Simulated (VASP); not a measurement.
# Band-edge properties of CdCl2, part 4 of 10

Aim: the gap of CdCl2, the masses at its band edges and their response to strain. The start is a computed cell from the Materials Project.

VASP 6.6.1, plane waves and PAW; the level of theory is named at each step.

So far, least gap on mesh and path (eV): step 3 (bands on a dense mesh, PBEsol) 2.99; step 5 (bands with spin-orbit coupling, PBEsol, spin-orbit coupling) 2.96.

### 7. Dielectric tensor, Born charges and zone-centre modes

This step: PBEsol; plane waves and PAW (Cd, Cl) (VASP 6.6.1).

Perturbation theory gives the screening, the Born charges and the zone-centre modes; it wants a tight threshold.

INCAR reads:

```
SYSTEM = CdCl2
PREC = Accurate
ENCUT = 400
EDIFF = 1E-08
NELM = 100
ISMEAR = 0
SIGMA = 0.02
LREAL = .FALSE.
ALGO = Normal
GGA = PS
NBANDS = 19
LORBIT = 11
LWAVE = .FALSE.
LCHARG = .FALSE.
KPAR = 4
IBRION = 8
LEPSILON = .TRUE.
```

POSCAR reads:

```
CdCl2
1.0
    4.0770760000      0.0000000000      0.0000000000
    0.0000000000      4.0770760000      0.0000000000
    0.0000000000      0.0000000000      5.3465560000
Cd Cl
1 2
Direct
    0.5000000000      0.5000000000      0.5000000000
    0.0000000000      0.5000000000      0.2354569280
    0.5000000000      0.0000000000      0.7645430720
```

KPOINTS reads:

```
Automatic mesh
0
Gamma
10 10 8
0 0 0
```

PAW data sets: Cd and Cl (PBE family, release 64).

On the command line:

```console
$ mpirun -np 4 vasp_std
```

The program printed:

```text
[... set-up lines as in an earlier step ...]
 entering main loop
       N       E                     dE             d eps       ncg     rms          rms(c)
DAV:   1     0.158946859455E+03    0.15895E+03   -0.10841E+04  4014   0.983E+02
DAV:   2     0.988972952729E+00   -0.15796E+03   -0.15383E+03  4959   0.262E+02
DAV:   3    -0.873804920629E+01   -0.97270E+01   -0.96988E+01  4659   0.671E+01
DAV:   4    -0.884191801934E+01   -0.10387E+00   -0.10384E+00  4830   0.742E+00
DAV:   5    -0.884355206862E+01   -0.16340E-02   -0.16340E-02  4904   0.899E-01    0.800E+00
DAV:   6    -0.822147096787E+01    0.62208E+00   -0.11093E+00  5083   0.152E+01    0.660E+00
DAV:   7    -0.816610206321E+01    0.55369E-01   -0.40374E-01  4569   0.473E+00    0.322E+00
DAV:   8    -0.816269073337E+01    0.34113E-02   -0.90585E-02  5072   0.352E+00    0.613E-01
DAV:   9    -0.816053423908E+01    0.21565E-02   -0.13554E-02  4592   0.164E+00    0.198E-01
DAV:  10    -0.816095128348E+01   -0.41704E-03   -0.15883E-03  4411   0.292E-01    0.662E-02
DAV:  11    -0.816101227810E+01   -0.60995E-04   -0.65465E-05  5043   0.711E-02    0.335E-02
DAV:  12    -0.816107240911E+01   -0.60131E-04   -0.65424E-05  4278   0.629E-02    0.569E-03
DAV:  13    -0.816107422347E+01   -0.18144E-05   -0.34490E-06  5219   0.187E-02    0.650E-03
DAV:  14    -0.816107518054E+01   -0.95707E-06   -0.11866E-06  4385   0.690E-03    0.341E-03
DAV:  15    -0.816107521676E+01   -0.36220E-07   -0.49756E-08  5273   0.154E-03    0.609E-04
DAV:  16    -0.816107521821E+01   -0.14466E-08   -0.52781E-09  3564   0.487E-04
   1 F= -.81610752E+01 E0= -.81610752E+01  d E =-.571356E-11
 Linear response reoptimize wavefunctions to high precision
DAV:   1    -0.816107522596E+01   -0.77548E-08   -0.12121E-09  3872   0.288E-04
DAV:   2    -0.816107522596E+01   -0.90949E-12   -0.11439E-10  2544   0.889E-05
 Linear response G [H, r] |phi>, progress :
  Direction:   1
       N       E                     dE             d eps       ncg     rms
RMM:   1    -0.104965684002E+03   -0.10497E+03    0.71141E+01  8147   0.831E+01
RMM:   2    -0.100243226225E+03    0.47225E+01   -0.84351E+00  6997   0.193E+01
RMM:   3    -0.100325439341E+03   -0.82213E-01   -0.20651E-01  6747   0.268E+00
RMM:   4    -0.100327703912E+03   -0.22646E-02    0.52915E-05  7073   0.354E-01
RMM:   5    -0.100327990028E+03   -0.28612E-03    0.46057E-04  7254   0.574E-02
RMM:   6    -0.100328034579E+03   -0.44551E-04    0.13243E-04  7421   0.110E-02
RMM:   7    -0.100328045846E+03   -0.11267E-04    0.23305E-05  7492   0.323E-03
RMM:   8    -0.100328047557E+03   -0.17109E-05    0.18834E-06  7241   0.185E-03
RMM:   9    -0.100328047975E+03   -0.41846E-06    0.22142E-06  5334   0.162E-03
RMM:  10    -0.100328048142E+03   -0.16677E-06   -0.10065E-06  4614   0.159E-03
RMM:  11    -0.100328048076E+03    0.65917E-07    0.66700E-05  4473   0.158E-03
RMM:  12    -0.100328048101E+03   -0.24597E-07   -0.14827E-05  4287   0.158E-03
 Linear response G [H, r] |phi>, progress :
  Direction:   2
       N       E                     dE             d eps       ncg     rms
RMM:   1    -0.115264471727E+03   -0.11526E+03   -0.30002E+01  7941   0.816E+01
RMM:   2    -0.110756807782E+03    0.45077E+01   -0.65810E+00  6920   0.183E+01
RMM:   3    -0.110832461358E+03   -0.75654E-01   -0.14303E-01  6740   0.241E+00
RMM:   4    -0.110834963079E+03   -0.25017E-02   -0.37399E-03  7001   0.337E-01
RMM:   5    -0.110834932699E+03    0.30380E-04   -0.23450E-04  7189   0.556E-02
RMM:   6    -0.110834923588E+03    0.91108E-05   -0.44286E-05  7321   0.104E-02
RMM:   7    -0.110834921512E+03    0.20762E-05   -0.20788E-05  7407   0.308E-03
RMM:   8    -0.110834921106E+03    0.40533E-06   -0.23302E-05  7082   0.178E-03
RMM:   9    -0.110834920911E+03    0.19542E-06   -0.18812E-05  5128   0.156E-03
RMM:  10    -0.110834920989E+03   -0.77826E-07   -0.27509E-05  4454   0.154E-03
RMM:  11    -0.110834920862E+03    0.12639E-06   -0.69909E-05  4374   0.154E-03
RMM:  12    -0.110834920880E+03   -0.18105E-07   -0.24607E-05  4145   0.153E-03
 Linear response G [H, r] |phi>, progress :
  Direction:   3
       N       E                     dE             d eps       ncg     rms
RMM:   1    -0.110880118200E+03   -0.11088E+03    0.16404E+01  7924   0.823E+01
RMM:   2    -0.105569389226E+03    0.53107E+01   -0.75763E+00  7001   0.191E+01
RMM:   3    -0.105648971947E+03   -0.79583E-01   -0.14557E-01  6731   0.245E+00
RMM:   4    -0.105651352512E+03   -0.23806E-02   -0.23967E-03  7195   0.327E-01
RMM:   5    -0.105651379090E+03   -0.26578E-04   -0.81356E-05  7418   0.526E-02
RMM:   6    -0.105651379732E+03   -0.64184E-06   -0.41317E-06  7584   0.101E-02
RMM:   7    -0.105651379707E+03    0.24713E-07   -0.16157E-06  7672   0.308E-03
RMM:   8    -0.105651379689E+03    0.18386E-07   -0.10612E-06  7314   0.187E-03
RMM:   9    -0.105651379674E+03    0.14637E-07   -0.13656E-06  5327   0.167E-03
RMM:  10    -0.105651380036E+03   -0.36141E-06   -0.96367E-06  4630   0.165E-03
RMM:  11    -0.105651380135E+03   -0.98680E-07    0.50111E-05  4515   0.164E-03
RMM:  12    -0.105651380064E+03    0.70309E-07   -0.17103E-05  4362   0.164E-03
 Linear response to external field (no local field effect), progress :
  Direction:   1
       N       E                     dE             d eps       ncg     rms          rms(c)
RMM:   1    -0.474440012355E+00   -0.47444E+00   -0.15134E+00  7791   0.330E+00
RMM:   2    -0.497008265607E+00   -0.22568E-01   -0.10297E-02  6933   0.595E-01
RMM:   3    -0.497197536892E+00   -0.18927E-03   -0.17951E-04  6845   0.672E-02
RMM:   4    -0.497201462123E+00   -0.39252E-05   -0.47881E-06  6922   0.110E-02
RMM:   5    -0.497201537866E+00   -0.75742E-07   -0.26468E-07  7013   0.182E-03
RMM:   6    -0.497201537177E+00    0.68879E-09   -0.62993E-08  5970   0.399E-04
 change of polarisation eV/A/(eV/A) component  1 :     0.994    -0.011    -0.085
 dielectric tensor                  component  1 :     3.025    -0.023    -0.172
 Linear response to external field (no local field effect), progress :
  Direction:   2
       N       E                     dE             d eps       ncg     rms          rms(c)
RMM:   1    -0.691802999296E+00   -0.69180E+00   -0.25453E+00  7674   0.360E+00
RMM:   2    -0.725750565513E+00   -0.33948E-01   -0.12740E-02  6841   0.619E-01
RMM:   3    -0.725965087685E+00   -0.21452E-03   -0.22255E-04  6761   0.694E-02
RMM:   4    -0.725970334963E+00   -0.52473E-05   -0.51876E-06  6840   0.115E-02
RMM:   5    -0.725970470388E+00   -0.13542E-06   -0.23656E-07  6989   0.191E-03
RMM:   6    -0.725970482164E+00   -0.11777E-07   -0.13184E-07  5924   0.413E-04
RMM:   7    -0.725970483816E+00   -0.16520E-08   -0.14375E-07  4275   0.157E-04
[...]
RMM:   8    -0.506460025333E+00   -0.16126E-03   -0.40379E-06 11860   0.120E-02    0.685E-03
RMM:   9    -0.506583597240E+00   -0.12357E-03   -0.19724E-06 11457   0.104E-02    0.179E-03
RMM:  10    -0.506571251433E+00    0.12346E-04   -0.28349E-06 11840   0.396E-03    0.885E-04
RMM:  11    -0.506570135779E+00    0.11157E-05   -0.94651E-07 12091   0.129E-03    0.302E-04
RMM:  12    -0.506565168796E+00    0.49670E-05   -0.62732E-08 12166   0.468E-04    0.107E-04
RMM:  13    -0.506564550181E+00    0.61862E-06   -0.92455E-07  9791   0.176E-04    0.288E-05
RMM:  14    -0.506563140896E+00    0.14093E-05    0.25928E-07  8476   0.134E-04    0.100E-05
RMM:  15    -0.506563129262E+00    0.11634E-07   -0.17150E-07  5920   0.107E-04    0.715E-06
 change of polarisation eV/A/(eV/A) component  3 :    -0.069    -0.017     0.921
 dielectric tensor                  component  3 :    -0.140    -0.035     2.875
 Linear response DOF=           5
 Linear response progress:
  Degree of freedom:   1/  5
       N       E                     dE             d eps       ncg     rms          rms(c)
RMM:   1    -0.434628606854E+00   -0.43463E+00   -0.21946E-01 16794   0.296E+00
RMM:   2    -0.434152956381E+00    0.47565E-03   -0.27291E-03 14795   0.346E-01    0.184E-01
RMM:   3    -0.433646760667E+00    0.50620E-03   -0.82192E-05 16567   0.609E-02    0.107E-01
RMM:   4    -0.433054441776E+00    0.59232E-03   -0.52089E-05 15970   0.488E-02    0.116E-02
RMM:   5    -0.433024036931E+00    0.30405E-04   -0.12720E-06 15144   0.782E-03    0.347E-03
RMM:   6    -0.433043491794E+00   -0.19455E-04   -0.67517E-07 15873   0.501E-03    0.999E-04
RMM:   7    -0.433045134489E+00   -0.16427E-05   -0.80237E-08 16058   0.164E-03    0.281E-04
RMM:   8    -0.433045184763E+00   -0.50274E-07   -0.12663E-08 16516   0.633E-04    0.187E-04
RMM:   9    -0.433044437123E+00    0.74764E-06   -0.44282E-09 16335   0.290E-04    0.332E-05
RMM:  10    -0.433044431700E+00    0.54223E-08   -0.27350E-09 17558   0.684E-05    0.164E-05
 first order change of Fermi-energy   0.19132E-05
 force on displaced ion       1 direction 1 :  -4.658   0.000   0.000
 Born effective charge ion    1 direction 1 :   2.325   0.000   0.000
 Linear response progress:
  Degree of freedom:   2/  5
       N       E                     dE             d eps       ncg     rms          rms(c)
RMM:   1    -0.439042843596E+00   -0.43904E+00   -0.21243E-01 11867   0.294E+00
RMM:   2    -0.439161561901E+00   -0.11872E-03   -0.27266E-03 10630   0.353E-01    0.180E-01
RMM:   3    -0.438397013247E+00    0.76455E-03   -0.20161E-04 12194   0.793E-02    0.107E-01
RMM:   4    -0.437713823859E+00    0.68319E-03   -0.74424E-05 12389   0.495E-02    0.346E-02
RMM:   5    -0.437473491304E+00    0.24033E-03   -0.22328E-05 11417   0.272E-02    0.808E-03
RMM:   6    -0.437530368153E+00   -0.56877E-04   -0.30907E-06 10721   0.981E-03    0.125E-03
RMM:   7    -0.437531581782E+00   -0.12136E-05   -0.10539E-07 11703   0.209E-03    0.746E-04
RMM:   8    -0.437532821005E+00   -0.12392E-05   -0.10892E-07 10753   0.154E-03    0.176E-04
RMM:   9    -0.437532449827E+00    0.37118E-06   -0.67293E-09 12526   0.261E-04    0.107E-04
RMM:  10    -0.437532705004E+00   -0.25518E-06   -0.22835E-09 11388   0.273E-04    0.376E-05
RMM:  11    -0.437532600899E+00    0.10411E-06   -0.28345E-10 12496   0.769E-05    0.161E-05
RMM:  12    -0.437532626808E+00   -0.25910E-07    0.13289E-09 12121   0.661E-05    0.481E-06
RMM:  13    -0.437532614225E+00    0.12583E-07   -0.23526E-09 12150   0.414E-05    0.266E-06
RMM:  14    -0.437532616363E+00   -0.21379E-08    0.55424E-09 11799   0.378E-05    0.536E-07
 first order change of Fermi-energy  -0.30902E-05
 force on displaced ion       1 direction 3 :   0.000   0.000  -7.522
 Born effective charge ion    1 direction 3 :   0.000   0.000   1.645
 Linear response progress:
  Degree of freedom:   3/  5
       N       E                     dE             d eps       ncg     rms          rms(c)
RMM:   1    -0.194999136882E+00   -0.19500E+00    0.41843E-02 21325   0.240E+00
RMM:   2    -0.194474861835E+00    0.52428E-03   -0.29640E-03 15195   0.358E-01    0.186E-01
RMM:   3    -0.194929383737E+00   -0.45452E-03   -0.22693E-04 14948   0.818E-02    0.100E-01
RMM:   4    -0.195357045769E+00   -0.42766E-03   -0.14612E-04 15099   0.556E-02    0.188E-02
RMM:   5    -0.195231467596E+00    0.12558E-03   -0.11152E-05 15915   0.172E-02    0.402E-03
RMM:   6    -0.195249226691E+00   -0.17759E-04   -0.25384E-07 16653   0.278E-03    0.255E-03
RMM:   7    -0.195268034821E+00   -0.18808E-04   -0.25005E-07 14709   0.221E-03    0.456E-04
RMM:   8    -0.195266042035E+00    0.19928E-05   -0.94793E-09 16899   0.495E-04    0.251E-04
RMM:   9    -0.195263233702E+00    0.28083E-05   -0.14443E-08 15374   0.358E-04    0.509E-05
RMM:  10    -0.195263928913E+00   -0.69521E-06   -0.54509E-09 17066   0.125E-04    0.368E-05
RMM:  11    -0.195264366019E+00   -0.43711E-06    0.37195E-08 15093   0.915E-05    0.985E-06
RMM:  12    -0.195264209117E+00    0.15690E-06    0.29778E-08 17070   0.548E-05    0.198E-06
RMM:  13    -0.195264193705E+00    0.15412E-07   -0.29320E-08 16409   0.462E-05    0.180E-06
RMM:  14    -0.195264197202E+00   -0.34975E-08   -0.30098E-08 13773   0.429E-05    0.384E-07
 first order change of Fermi-energy   0.79003E-05
 force on displaced ion       2 direction 1 :  -5.983   0.000  -0.000
 Born effective charge ion    2 direction 1 :  -1.771   0.000  -0.000
 Linear response progress:
  Degree of freedom:   4/  5
       N       E                     dE             d eps       ncg     rms          rms(c)
RMM:   1    -0.196517891830E+00   -0.19652E+00   -0.12469E-02 20275   0.224E+00
RMM:   2    -0.195034551853E+00    0.14833E-02   -0.25822E-03 15255   0.328E-01    0.564E-02
RMM:   3    -0.195124167920E+00   -0.89616E-04   -0.45708E-05 15654   0.459E-02    0.326E-02
RMM:   4    -0.195311207129E+00   -0.18704E-03   -0.15682E-05 16198   0.244E-02    0.636E-03
RMM:   5    -0.195338384791E+00   -0.27178E-04   -0.44434E-07 16495   0.403E-03    0.292E-03
RMM:   6    -0.195339784447E+00   -0.13997E-05   -0.17105E-07 16310   0.228E-03    0.395E-04
RMM:   7    -0.195338602183E+00    0.11823E-05   -0.23376E-08 16636   0.607E-04    0.179E-04
RMM:   8    -0.195338510991E+00    0.91192E-07   -0.14565E-08 15709   0.293E-04    0.730E-05
RMM:   9    -0.195338534904E+00   -0.23912E-07   -0.15916E-08 16766   0.985E-05    0.189E-05
RMM:  10    -0.195338576527E+00   -0.41623E-07   -0.42332E-08 16982   0.678E-05    0.829E-06
RMM:  11    -0.195338603169E+00   -0.26642E-07    0.89632E-09 16765   0.570E-05    0.955E-07
RMM:  12    -0.195338598456E+00    0.47135E-08   -0.23026E-09 13939   0.502E-05    0.515E-07
 first order change of Fermi-energy   0.17703E-03
 force on displaced ion       2 direction 2 :   0.000  -0.369  -0.000
 Born effective charge ion    2 direction 2 :   0.000  -0.554  -0.000
 Linear response progress:
  Degree of freedom:   5/  5
       N       E                     dE             d eps       ncg     rms          rms(c)
RMM:   1    -0.205692328705E+00   -0.20569E+00    0.13732E-02 15081   0.233E+00
RMM:   2    -0.204291365073E+00    0.14010E-02   -0.23933E-03 10793   0.331E-01    0.183E-01
RMM:   3    -0.204490182174E+00   -0.19882E-03   -0.12189E-04 11396   0.560E-02    0.102E-01
RMM:   4    -0.204710015837E+00   -0.21983E-03   -0.66865E-05 11597   0.332E-02    0.210E-02
RMM:   5    -0.204696091295E+00    0.13925E-04   -0.39348E-06 11706   0.990E-03    0.694E-03
RMM:   6    -0.204671574344E+00    0.24517E-04   -0.77095E-07 10903   0.331E-03    0.244E-03
RMM:   7    -0.204673875199E+00   -0.23009E-05   -0.34770E-07 11333   0.134E-03    0.432E-04
RMM:   8    -0.204676048686E+00   -0.21735E-05   -0.64494E-08 10573   0.742E-04    0.187E-04
RMM:   9    -0.204675303828E+00    0.74486E-06   -0.23794E-08 11433   0.319E-04    0.644E-05
RMM:  10    -0.204675310598E+00   -0.67699E-08   -0.27265E-09 11561   0.138E-04    0.168E-05
 first order change of Fermi-energy   0.72997E+01
 force on displaced ion       2 direction 3 :   0.000   0.000  -4.701
 Born effective charge ion    2 direction 3 :   0.000   0.000  -0.823
 Born effective charges drift removed
 Linear response finished
```

Wall time 7.1 min (4 MPI ranks of Intel Xeon Platinum 8488C (Sapphire Rapids), shared host); peak memory 3 GiB.

[end of part 4 of 10]

[Lines on the potential files, build, host, timing and source positions are cut from VASP's logs without a mark.]

[Logs are printed without paths, hosts, clocks, repeated set-up lines and the standing remarks that a program may print on its own settings, such as how far it seeks lower states.]

[Hosts, paths, dates, database ids (printed as entryN), source tags and the programs' standing remarks are cut or masked in the printed files.]

[In band tables of VASP the shares of atoms and orbitals are scaled to a sum of 1 inside the atoms' spheres.]
